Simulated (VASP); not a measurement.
# BaAs2Ru2 (I4/mmm) in VASP: band structure with PBEsol

Aim: the band structure of BaAs2Ru2 with PBEsol.

Everything below comes from runs of VASP 6.6.1. Logs are shortened: lines on timing, memory, paths and dates and some standing lists are left out, and cuts for length are marked.

## (1) Starting point

It takes space group I4/mmm (No. 139, tetragonal). Conventional cell: a = 4.142 Å, b = 4.142 Å, c = 12.059 Å, α = 90.00°, β = 90.00°, γ = 90.00°. Ba (site symmetry 4/mmm) is surrounded by 8 As at 3.43 Å and 8 Ru at 3.66 Å. As (site symmetry 4mm) has 4 Ru at 2.41 Å as nearest neighbours. Ru (site symmetry -4m2) is surrounded by 4 As at 2.41 Å.

The cell is a database's computed one.

## (2) Band structure, PBEsol

INCAR

```
SYSTEM = BaAs2Ru2
ALGO = Fast
EDIFF = 1E-6
ENCUT = 520
GGA = PS
ISIF = 2
ISMEAR = 0
LASPH = .TRUE.
LCHARG = .FALSE.
LMAXMIX = 4
LREAL = .FALSE.
LWAVE = .FALSE.
NELM = 80
PREC = Accurate
SIGMA = 0.1
```

KPOINTS

```
k-points
0
G
  12 12 12
  0 0 0
```

POSCAR

```
BaAs2Ru2
1.0
   -2.0711870000      2.0711870000      6.0293920000
    2.0711870000     -2.0711870000      6.0293920000
    2.0711870000      2.0711870000     -6.0293920000
Ba As Ru
1 2 2
Direct
    0.0000000000      0.0000000000      0.0000000000
    0.6480117000      0.6480117000      0.0000000000
    0.3519883000      0.3519883000      0.0000000000
    0.7500000000      0.2500000000      0.5000000000
    0.2500000000      0.7500000000      0.5000000000
```

KPOINTS_OPT

```
path GXYSGZS1NPY1Z,XP
15
line-mode
reciprocal
 0.0000000000  0.0000000000  0.0000000000  G
 0.0000000000  0.0000000000  0.5000000000  X

 0.0000000000  0.0000000000  0.5000000000  X
-0.0590013008  0.0590013008  0.5000000000  Y

-0.0590013008  0.0590013008  0.5000000000  Y
-0.2795006504  0.2795006504  0.2795006504  S

-0.2795006504  0.2795006504  0.2795006504  S
 0.0000000000  0.0000000000  0.0000000000  G

 0.0000000000  0.0000000000  0.0000000000  G
 0.5000000000  0.5000000000 -0.5000000000  Z

 0.5000000000  0.5000000000 -0.5000000000  Z
 0.2795006504  0.7204993496 -0.2795006504  S1

 0.2795006504  0.7204993496 -0.2795006504  S1
 0.0000000000  0.5000000000  0.0000000000  N

 0.0000000000  0.5000000000  0.0000000000  N
 0.2500000000  0.2500000000  0.2500000000  P

 0.2500000000  0.2500000000  0.2500000000  P
 0.5000000000  0.5000000000 -0.0590013008  Y1

 0.5000000000  0.5000000000 -0.0590013008  Y1
 0.5000000000  0.5000000000 -0.5000000000  Z

 0.0000000000  0.0000000000  0.5000000000  X
 0.2500000000  0.2500000000  0.2500000000  P
```

Potentials or basis: VASP PAW PBE potentials, release 64 (Ba_sv, As, Ru_pv).

Launch:

```
$ cat potpaw_PBE.64/Ba_sv/POTCAR potpaw_PBE.64/As/POTCAR potpaw_PBE.64/Ru_pv/POTCAR > POTCAR
$ mpirun -np 1 vasp_std > vasp.out
```

OUTCAR:

```text
SYSTEM = BaAs2Ru2
   EDIFF = 1E-6
   ENCUT = 520
   GGA = PS
   ISIF = 2
   ISMEAR = 0
   LASPH = .TRUE.
   LREAL = .FALSE.
   NELM = 80
   PREC = Accurate

 ion  position               nearest neighbor table
   1  0.000  0.000  0.000-   2 3.43   2 3.43   2 3.43   3 3.43   2 3.43   3 3.43   3 3.43   3 3.43
                             5 3.66   4 3.66   5 3.66   4 3.66   4 3.66   4 3.66   5 3.66   5 3.66
   2  0.648  0.648  0.000-   5 2.41   4 2.41   4 2.41   5 2.41   1 3.43   1 3.43   1 3.43   1 3.43

   3  0.352  0.352  0.000-   4 2.41   5 2.41   5 2.41   4 2.41   1 3.43   1 3.43   1 3.43   1 3.43

   4  0.750  0.250  0.500-   3 2.41   2 2.41   3 2.41   2 2.41   5 2.93   5 2.93   5 2.93   5 2.93
                             1 3.66   1 3.66   1 3.66   1 3.66
   5  0.250  0.750  0.500-   3 2.41   2 2.41   3 2.41   2 2.41   4 2.93   4 2.93   4 2.93   4 2.93
                             1 3.66   1 3.66   1 3.66   1 3.66

  LATTYP: Found a body centered tetragonal cell.
 ALAT       =     4.1423740000
 C/A-ratio  =     2.9110804577

  Lattice vectors:

 A1 = (  -2.0711870000,   2.0711870000,   6.0293920000)
 A2 = (   2.0711870000,  -2.0711870000,   6.0293920000)
 A3 = (   2.0711870000,   2.0711870000,  -6.0293920000)

Analysis of symmetry for initial positions (statically):
=====================================================================
 Subroutine PRICEL returns:
 Original cell was already a primitive cell.

 Routine SETGRP: Setting up the symmetry group for a
 body centered tetragonal supercell.

 Subroutine GETGRP returns: Found 16 space group operations
 (whereof 16 operations were pure point group operations)
 out of a pool of 16 trial point group operations.

The static configuration has the point symmetry D_4h.

Analysis of symmetry for dynamics (positions and initial velocities):
=====================================================================
 Subroutine PRICEL returns:
 Original cell was already a primitive cell.

 Routine SETGRP: Setting up the symmetry group for a
 body centered tetragonal supercell.

 Subroutine GETGRP returns: Found 16 space group operations
 (whereof 16 operations were pure point group operations)
 out of a pool of 16 trial point group operations.

The dynamic configuration has the point symmetry D_4h.

 Subroutine INISYM returns: Found 16 space group operations
 (whereof 16 operations are pure point group operations),
 and found     1 'primitive' translations

----------------------------------------------------------------------------------------

                                     Primitive cell

  volume of cell :     103.4599

  direct lattice vectors                    reciprocal lattice vectors
    -2.071187000  2.071187000  6.029392000     0.000000000  0.241407463  0.082927101
     2.071187000 -2.071187000  6.029392000     0.241407463  0.000000000  0.082927101
     2.071187000  2.071187000 -6.029392000     0.241407463  0.241407463  0.000000000

  length of vectors
     6.703223036  6.703223036  6.703223036     0.255253732  0.255253732  0.341401709

  position of ions in fractional coordinates (direct lattice)
     0.000000000  0.000000000  0.000000000
     0.648011700  0.648011700  0.000000000
     0.351988300  0.351988300  0.000000000
     0.750000000  0.250000000  0.500000000
     0.250000000  0.750000000  0.500000000

  ion indices of the primitive-cell ions
   primitive index   ion index
                 1           1
                 2           2
                 3           3
                 4           4
                 5           5

----------------------------------------------------------------------------------------

 KPOINTS: k-points

Automatic generation of k-mesh.
 Grid dimensions read from file:
 generate k-points for:   12   12   12

 Generating k-lattice:

  Cartesian coordinates                     Fractional coordinates (reciprocal lattice)
     0.000000000  0.020117289  0.006910592     0.083333333  0.000000000  0.000000000
     0.020117289  0.000000000  0.006910592     0.000000000  0.083333333  0.000000000
     0.020117289  0.020117289  0.000000000     0.000000000  0.000000000  0.083333333

  Length of vectors
     0.021271144  0.021271144  0.028450142

  Shift w.r.t. Gamma in fractional coordinates (k-lattice)
     0.000000000  0.000000000  0.000000000

 Subroutine IBZKPT returns following result:
 ===========================================

 Found    163 irreducible k-points:

 Following reciprocal coordinates:
            Coordinates               Weight
  0.000000  0.000000  0.000000      1.000000
  0.083333  0.000000 -0.000000      8.000000
  0.166667  0.000000 -0.000000      8.000000
  0.250000  0.000000  0.000000      8.000000
  0.333333  0.000000 -0.000000      8.000000
  0.416667  0.000000  0.000000      8.000000
[... 16 lines left out ...]
  0.500000  0.166667  0.000000     16.000000
 -0.416667  0.166667  0.000000     16.000000
 [... further k-points ...]
   k-points           NKPTS =    163   k-points in BZ     NKDIM =    163   number of bands    NBANDS=     28
   number of dos      NEDOS =    301   number of ions     NIONS =      5
   total plane-waves  NPLWV = 125000
   dimension x,y,z NGX =    50 NGY =   50 NGZ =   50
   dimension x,y,z NGXF=   100 NGYF=  100 NGZF=  100
   ions per type =               1   2   2
   NGX,Y,Z   is equivalent  to a cutoff of  12.40, 12.40, 12.40 a.u.
   NGXF,Y,Z  is equivalent  to a cutoff of  24.80, 24.80, 24.80 a.u.
 SYSTEM =  BaAs2Ru2
   PREC   = accura    normal or accurate (medium, high low for compatibility)
   ISTART =      0    job   : 0-new  1-cont  2-samecut
   ICHARG =      2    charge: 1-file 2-atom 10-const
   ISPIN  =      1    spin polarized calculation?
   LNONCOLLINEAR =      F non collinear calculations
   LSORBIT =      F    spin-orbit coupling
   LASPH  =      T    aspherical Exc in radial PAW
   ENCUT  =  520.0 eV  38.22 Ry    6.18 a.u.  12.46 12.46 12.46*2*pi/ulx,y,z
   NELM   =     80;   NELMIN=  2; NELMDL= -5     # of ELM steps
   EDIFF  = 0.1E-05   stopping-criterion for ELM
   LREAL  =      F    real-space projection
   EDIFFG = 0.1E-04   stopping-criterion for IOM
   NSW    =      0    number of steps for IOM
   IBRION =     -1    ionic relax: 0-MD 1-quasi-New 2-CG
   NFREE  =      0    steps in history (QN), initial steepest desc. (CG)
   ISIF   =      2    stress and relaxation
   ISYM   =      2    0-nonsym 1-usesym 2-fastsym
   POTIM  = 0.5000    time-step for ionic-motion
   TEBEG  =    0.0;   TEEND  =   0.0 temperature during run
   PSTRESS=    0.0 pullay stress
   NELECT =      48.0000    total number of electrons
   NUPDOWN=      -1.0000    fix difference up-down
   EMIN   =  10.00;   EMAX   =-10.00  energy-range for DOS
   EFERMI =   0.00;   METHOD = LEGACY
   ISMEAR =     0;   SIGMA  =   0.10  broadening in eV -4-tet -1-fermi 0-gaus
   EFERMI_NEDOS =   21; number of points for ismear=-14 and -15
   IALGO  =     68    algorithm
   IMIX   =      4    mixing-type and parameters
     AMIX     =   0.40;   BMIX     =  1.00
     AMIX_MAG =   1.60;   BMIX_MAG =  1.00
  volume/ion in A,a.u.               =      20.69       139.64
  Fermi-wavevector in a.u.,A,eV,Ry     =   1.267354  2.394951 21.853482  1.606186
  Thomas-Fermi vector in A             =   2.400506
   LORBIT       =      0    0 simple, 1 ext, 2 COOP (PROOUT), +10 PAW based schemes
   GGA     = PS    functional components
   LHFCALC =     F    Hartree Fock is set to
   AEXX    =    0.0000 exact exchange contribution
   IVDW    =     0    specifies the selected vdW correction
   LEPSILON=     F    determine dielectric tensor
   LRPA    =     F    only Hartree local field effects (RPA)
 non-spin polarized calculation
 RMM-DIIS sequential band-by-band and
 Gauss-broadening in eV      SIGMA  =   0.10
  energy-cutoff  :      520.00
  volume of cell :      103.46
 maximum number of plane-waves:      2823
 NGX is ok and might be reduce to    50
   NGX = 25   NGY = 25   NGZ = 25

 number of electron      48.0000005 magnetization

 Free energy of the ion-electron system (eV)
  ---------------------------------------------------
  ext. energy  EPLUGINS =         0.00000000
  ---------------------------------------------------
  free energy    TOTEN  =       -36.08076551 eV

  energy without entropy =      -36.07275603  energy(sigma->0) =      -36.07676077

 E-fermi :   6.7292     XC(G=0): -11.0694

 val. band max:        6.7242862327   @ k =   0.5000   0.5000   0.2500
 cond. band min:       6.7329467425   @ k =  -0.2500  -0.3333   0.2500
 fundamental gap:      0.0086605098
 Fermi energy:         6.7292003045

 k-point     1 :       0.0000    0.0000    0.0000
  band No.  band energies     occupation
      1     -35.7597      2.00000
      2     -35.7597      2.00000
      3     -35.5327      2.00000
      4     -35.5327      2.00000
      5     -35.4795      2.00000
      6     -35.4190      2.00000
[... 20 lines left out ...]
     27       9.1790      0.00000
     28       9.8994      0.00000

 k-point     2 :       0.0833    0.0000   -0.0000
  band No.  band energies     occupation
      1     -35.7565      2.00000
      2     -35.7559      2.00000
      3     -35.5372      2.00000
      4     -35.5366      2.00000
      5     -35.4785      2.00000
      6     -35.4200      2.00000
[... 20 lines left out ...]
     27       9.1598      0.00000
     28       9.6459      0.00000

 k-point     3 :       0.1667    0.0000   -0.0000
  band No.  band energies     occupation
      1     -35.7468      2.00000
      2     -35.7447      2.00000
      3     -35.5502      2.00000
      4     -35.5481      2.00000
      5     -35.4754      2.00000
      6     -35.4229      2.00000
[... 616 lines left out ...]
      3     -35.5788      2.00000
      4     -35.5788      2.00000
      5     -35.4487      2.00000
      6     -35.4487      2.00000
[... 20 lines left out ...]
     27       8.4318      0.00000
     28       8.6951      0.00000

 k-point    24 :      -0.4167    0.1667    0.0000
  band No.  band energies     occupation
      1     -35.7471      2.00000
      2     -35.6967      2.00000
      3     -35.6066      2.00000
      4     -35.5553      2.00000
      5     -35.4555      2.00000
      6     -35.4420      2.00000
[... 20 lines left out ...]
     27       8.3208      0.00000
     28       8.8687      0.00000

 [... further k-points ...]

------------------------ aborting loop because EDIFF is reached ----------------------------------------

  FORCE on cell =-STRESS in cart. coord.  units (eV):
  Direction    XX          YY          ZZ          XY          YZ          ZX
  --------------------------------------------------------------------------------------
  -------------------------------------------------------------------------------------
  Total        0.4852130      0.4852130      0.4504640      0.0000000     -0.0000000      0.0000000
  in kB        7.5139942      7.5139942      6.9758723      0.0000000     -0.0000000      0.0000000
  external PRESSURE =       7.3346202 kB  Pullay stress =       0.0000000 kB

 VOLUME and BASIS-vectors are now :
 -----------------------------------------------------------------------------
  energy-cutoff  :      520.00
  volume of cell :      103.46
      direct lattice vectors                 reciprocal lattice vectors
    -2.071187000  2.071187000  6.029392000     0.000000000  0.241407463  0.082927101
     2.071187000 -2.071187000  6.029392000     0.241407463  0.000000000  0.082927101
     2.071187000  2.071187000 -6.029392000     0.241407463  0.241407463  0.000000000

 POSITION                                       TOTAL-FORCE (eV/Angst)
 -----------------------------------------------------------------------------------
      0.00000      0.00000      0.00000        -0.000000     -0.000000     -0.000000
      0.00000      0.00000      7.81423         0.000000      0.000000     -0.005440
      0.00000      0.00000      4.24455        -0.000000     -0.000000      0.005440
      0.00000      2.07119      3.01470        -0.000000     -0.000000      0.000000
      2.07119      0.00000      3.01470        -0.000000     -0.000000      0.000000
 -----------------------------------------------------------------------------------
    total drift:                               -0.000000      0.000000      0.000000

  FREE ENERGIE OF THE ION-ELECTRON SYSTEM (eV)
  ---------------------------------------------------
  free  energy   TOTEN  =       -36.0807655139 eV

  energy  without entropy=      -36.0727560344  energy(sigma->0) =      -36.07676077
```

It took 13 min on 1 thread of Intel Xeon 6975P-C (Granite Rapids), shared host; peak memory 0.9 GiB.

What came out:

```
Free energy             : -36.0808 eV
Pressure                : 0.7 GPa
Largest force           : 0.005 eV/Å
Band gap along the path : none (metal or under the smearing width)
```

Forces on the atoms (eV/Å):
```
Ba   0.000  0.000  0.000
As   0.000  0.000 -0.005
As   0.000  0.000  0.005
Ru   0.000  0.000  0.000
Ru   0.000  0.000  0.000
```

Levels at the corners of the path, in eV from the Fermi level:
```csv
point,band 20,band 21,band 22,band 23,band 24,band 25,band 26,band 27,band 28
Γ,-1.17,-1.06,-0.21,-0.16,-0.16,0.31,1.21,2.45,3.17
X,-2.30,-2.15,-1.10,-1.01,-0.64,-0.63,-0.27,1.46,1.51
X,-2.30,-2.15,-1.10,-1.01,-0.64,-0.63,-0.27,1.46,1.51
Y,-2.27,-2.20,-1.21,-0.93,-0.65,-0.44,-0.26,1.49,1.51
Y,-2.27,-2.20,-1.21,-0.93,-0.65,-0.44,-0.26,1.49,1.51
S,-1.90,-1.74,-1.67,-1.52,-0.42,0.94,1.24,2.32,2.48
S,-1.90,-1.74,-1.67,-1.52,-0.42,0.94,1.24,2.32,2.48
Γ,-1.17,-1.06,-0.21,-0.16,-0.16,0.31,1.21,2.45,3.17
Γ,-1.17,-1.06,-0.21,-0.16,-0.16,0.31,1.21,2.45,3.17
Z,-1.75,-0.29,-0.19,0.31,0.31,0.62,1.21,1.66,3.36
Z,-1.75,-0.29,-0.19,0.31,0.31,0.62,1.21,1.66,3.36
S1,-1.90,-1.74,-1.67,-1.52,-0.42,0.94,1.24,2.32,2.48
S1,-1.90,-1.74,-1.67,-1.52,-0.42,0.94,1.24,2.32,2.48
N,-2.07,-1.88,-1.78,-1.23,-1.03,1.14,1.15,2.02,2.79
N,-2.07,-1.88,-1.78,-1.23,-1.03,1.14,1.15,2.02,2.79
P,-2.47,-2.15,-1.01,-0.68,-0.68,-0.64,-0.63,1.49,1.49
P,-2.47,-2.15,-1.01,-0.68,-0.68,-0.64,-0.63,1.49,1.49
Y1,-2.27,-2.20,-1.21,-0.93,-0.65,-0.44,-0.26,1.49,1.51
Y1,-2.27,-2.20,-1.21,-0.93,-0.65,-0.44,-0.26,1.49,1.51
Z,-1.75,-0.29,-0.19,0.31,0.31,0.62,1.21,1.66,3.36
X,-2.30,-2.15,-1.10,-1.01,-0.64,-0.63,-0.27,1.46,1.51
P,-2.47,-2.15,-1.01,-0.68,-0.68,-0.64,-0.63,1.49,1.49
```

Caveat: the PAW data sets were made with another functional, which shifts forces and pressure a little; spin-orbit coupling is left out, which moves the levels of the heavy elements.
